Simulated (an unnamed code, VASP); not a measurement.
# Cross-check of GeAs between VASP and the unnamed code, part 2 of 2

One calculation is typed for both programs; each brings its own data sets. How far apart do they land? Of the first pair: The structure shown is the start of the unnamed-code relaxation below; VASP solves that cell, so the two are compared at the walk's first step.

VASP 6.6.1 and the unnamed code.

So far: The starting structure; the unnamed code: relaxation, PBE with D3(BJ); VASP: single point, PBE with D3(BJ), start cell, pair 1.

### 4. Side by side

Known differences besides the potentials themselves: the unnamed code cuts the interaction across the vacuum, VASP repeats the sheet with a dipole correction (LDIPOL); the data sets hold 174 valence electrons in the unnamed code (on its PAW soft_1 files) and 114 in VASP; the cutoff is 420 eV in the unnamed code and 410 eV in VASP. Total energies have different zeros and are not compared.

Forces on 7 of the 12 atoms, those with the largest forces and the largest differences (eV/Å; atoms numbered as in POSCAR):

| atom | unnamed code x, y, z | VASP x, y, z |
| --- | --- | --- |
| As1 | -0.001, -0.014, -0.245 | 0.000, -0.014, -0.281 |
| As2 | 0.000, 0.138, -0.223 | 0.000, 0.153, -0.255 |
| As3 | 0.015, -0.154, -0.208 | 0.015, -0.168, -0.239 |
| As4 | -0.015, 0.154, 0.208 | -0.015, 0.168, 0.239 |
| As5 | 0.000, -0.138, 0.223 | 0.000, -0.153, 0.255 |
| As6 | 0.001, 0.014, 0.245 | 0.000, 0.014, 0.281 |
| Ge7 | 0.001, -0.005, 0.125 | 0.002, -0.008, 0.154 |

The forces differ by 18 meV/Å r.m.s., which is 13.6 % of the r.m.s. force of 0.132 eV/Å (both taken over all components). Where the cell holds vacuum, a pressure given here is an average over it and none of the material.

### 5. The unnamed code: relaxation, PBE with D3(BJ)

This run makes the geometry at which the two programs are then compared.

The structure compared here is the end of the unnamed-code relaxation.

This is the run of step 2 again, met here at its other cell.

### 6. VASP: single point, PBE with D3(BJ), relaxed cell, pair 2

The same cell, functional, mesh and smearing now go to VASP, with its own data sets.

File INCAR:

```
SYSTEM = GeAs
PREC = Accurate
ENCUT = 410
EDIFF = 1E-06
NELM = 120
ISMEAR = -1
SIGMA = 0.02
LREAL = .FALSE.
ALGO = Normal
GGA = PE
IVDW = 12
NBANDS = 70
LORBIT = 11
LWAVE = .FALSE.
LCHARG = .FALSE.
ISIF = 2
LDIPOL = .TRUE.
IDIPOL = 3
DIPOL = 0.5 0.5 0.5
LVHAR = .TRUE.
LASPH = .TRUE.
GGA_COMPAT = .FALSE.
EFERMI = MIDGAP
NELMDL = -8
KPAR = 2
```

File POSCAR:

```
GeAs
1.0
    3.7769967019      0.0014651520      0.0000000000
    1.8825768988     10.9435206287      0.0000000000
    0.0000000000      0.0000000000     37.2000000000
As Ge
6 6
Direct
    0.3377932752      0.3240235495      0.4316267591
    0.6803630536      0.6384978353      0.4496430361
    0.9953920771      0.0086120656      0.4516584354
    0.2219305696      0.5560324410      0.5483415646
    0.5369595931      0.9261466714      0.5503569639
    0.8795293714      0.2406209572      0.5683732409
    0.7899995234      0.4194309707      0.4637439751
    0.4295426329      0.1405492731      0.4698513547
    0.1626127638      0.6742427213      0.4913361816
    0.0547098829      0.8904017854      0.5086638184
    0.7877800137      0.4240952335      0.5301486453
    0.4273231233      0.1452135360      0.5362560249
```

File KPOINTS:

```
Automatic mesh
0
Gamma
6 2 1
0 0 0
```

PAW data sets: As and Ge_d (PBE family, release 64).

The run is started by

```
> mpirun -np 2 vasp_std
```

Numbers of over 12 decimals in the logs are rounded to 6 here.

The log of the run:

```text
[... set-up lines as in an earlier step ...]
 entering main loop
       N       E                     dE             d eps       ncg     rms          rms(c)
DAV:   1     0.804245294336E+03    0.80425E+03   -0.45591E+04  1360   0.133E+03
DAV:   2     0.567115598919E+02   -0.74753E+03   -0.72640E+03  1542   0.289E+02
DAV:   3    -0.508645394528E+02   -0.10758E+03   -0.10697E+03  1576   0.139E+02
DAV:   4    -0.559274684268E+02   -0.50629E+01   -0.50209E+01  1304   0.382E+01
[...]
DAV:  25    -0.555197852050E+02   -0.46809E-05   -0.94820E-08   792   0.471E-03    0.100E-04
DAV:  26    -0.555197871601E+02   -0.19551E-05   -0.42918E-08   742   0.153E-03    0.776E-05
DAV:  27    -0.555197877059E+02   -0.54582E-06   -0.14829E-08   708   0.106E-03
   1 F= -.58339771E+02 E0= -.58339771E+02  d E =-.184169E-16
```

Hardware: 2 MPI ranks of Intel Xeon Platinum 8259CL at 2.50GHz (Skylake/Cascade Lake), shared host.

Parts of OUTCAR (step 6):

```text
 Edisp (eV)   -2.81998

  Total      -0.10542    -0.12171    -0.09849     0.00355    -0.01108     0.00143
  in kB      -0.10985    -0.12683    -0.10263     0.00370    -0.01155     0.00149
  external pressure =       -0.11 kB  Pullay stress =        0.00 kB

 POSITION                                       TOTAL-FORCE (eV/Angst)
 -----------------------------------------------------------------------------------
      1.88584      3.54645     16.05652        -0.000722     -0.001539     -0.035407
      3.77175      6.98841     16.72672        -0.000123      0.014972     -0.031361
      3.77581      0.09570     16.80169         0.000584     -0.014149     -0.029229
      1.88500      6.08528     20.39831        -0.000584      0.014149      0.029229
      3.77164     10.13609     20.47328         0.000123     -0.014972      0.031361
      3.77497      2.63453     21.14348         0.000722      0.001539      0.035407
      3.77344      4.59121     17.25128         0.001287     -0.004848      0.032687
      1.88698      1.53873     17.47847        -0.000844      0.008775      0.026166
      1.88350      7.37883     18.27771         0.000310      0.012779      0.011341
      1.88289      9.74421     18.92229        -0.000310     -0.012779     -0.011341
      3.77383      4.64225     19.72153         0.000844     -0.008775     -0.026166
      1.88737      1.58977     19.94872        -0.001287      0.004848     -0.032687
 -----------------------------------------------------------------------------------
    total drift:                                0.000602     -0.000220     -0.000001

  FREE ENERGIE OF THE ION-ELECTRON SYSTEM (eV)
  ---------------------------------------------------
  free  energy   TOTEN  =       -58.3397714121 eV

  energy  without entropy=      -58.3397714121  energy(sigma->0) =      -58.33977141

[... 1 part as in an earlier step ...]

[... 2 further parts left out ...]
[key lines of the parts left out:]
E-fermi :  -2.7766
```

### 7. Side by side

What differs besides the data sets and the points named for the pairs above, as far as they apply: the data sets hold 174 valence electrons in the unnamed code (on its PAW soft_1 files) and 114 in VASP. Total energies have different zeros and are not compared.

Compared:

| quantity | unnamed code | VASP | difference |
| --- | --- | --- | --- |
| gap on the k mesh (eV) | 1.480 | 1.476 | +0.004 |

The largest component of a force difference here is 35 meV/Å. A gap on the mesh is an upper bound, since the band edges may lie between its points. Where the cell holds vacuum, a pressure given here is an average over it and none of the material.

### 8. What came out

| Property | Result |
| --- | --- |
| r.m.s. force difference (single point, PBE with D3(BJ), start cell, pair 1) | 18 meV/Å |
| r.m.s. force difference (single point, PBE with D3(BJ), relaxed cell, pair 2) | 18 meV/Å |

The r.m.s. force difference is 18 meV/Å (single point, PBE with D3(BJ), start cell, pair 1), beyond the 12 meV/Å picked in this series as the mark of a large difference. The data sets hold unlike numbers of valence electrons (174 in the unnamed code and 114 in VASP), so part of the differences may come from the potentials. What causes the difference of the single point, PBE with D3(BJ), start cell, pair 1 pair stays open here. What causes the difference of the single point, PBE with D3(BJ), relaxed cell, pair 2 pair stays open here. How closely two codes agree says nothing of how well the functional describes the real material.

[Lines on the potential files, build, host, timing and source positions are cut from VASP's logs without a mark.]

[Logs are printed without paths, hosts, clocks, repeated set-up lines and the standing remarks that a program may print on its own settings, such as how far it seeks lower states.]

[Hosts, paths, dates, database ids (printed as entryN), source tags and the programs' standing remarks are cut or masked in the printed files.]

[VASP runs that did not converge can be left out without a line of their own.]
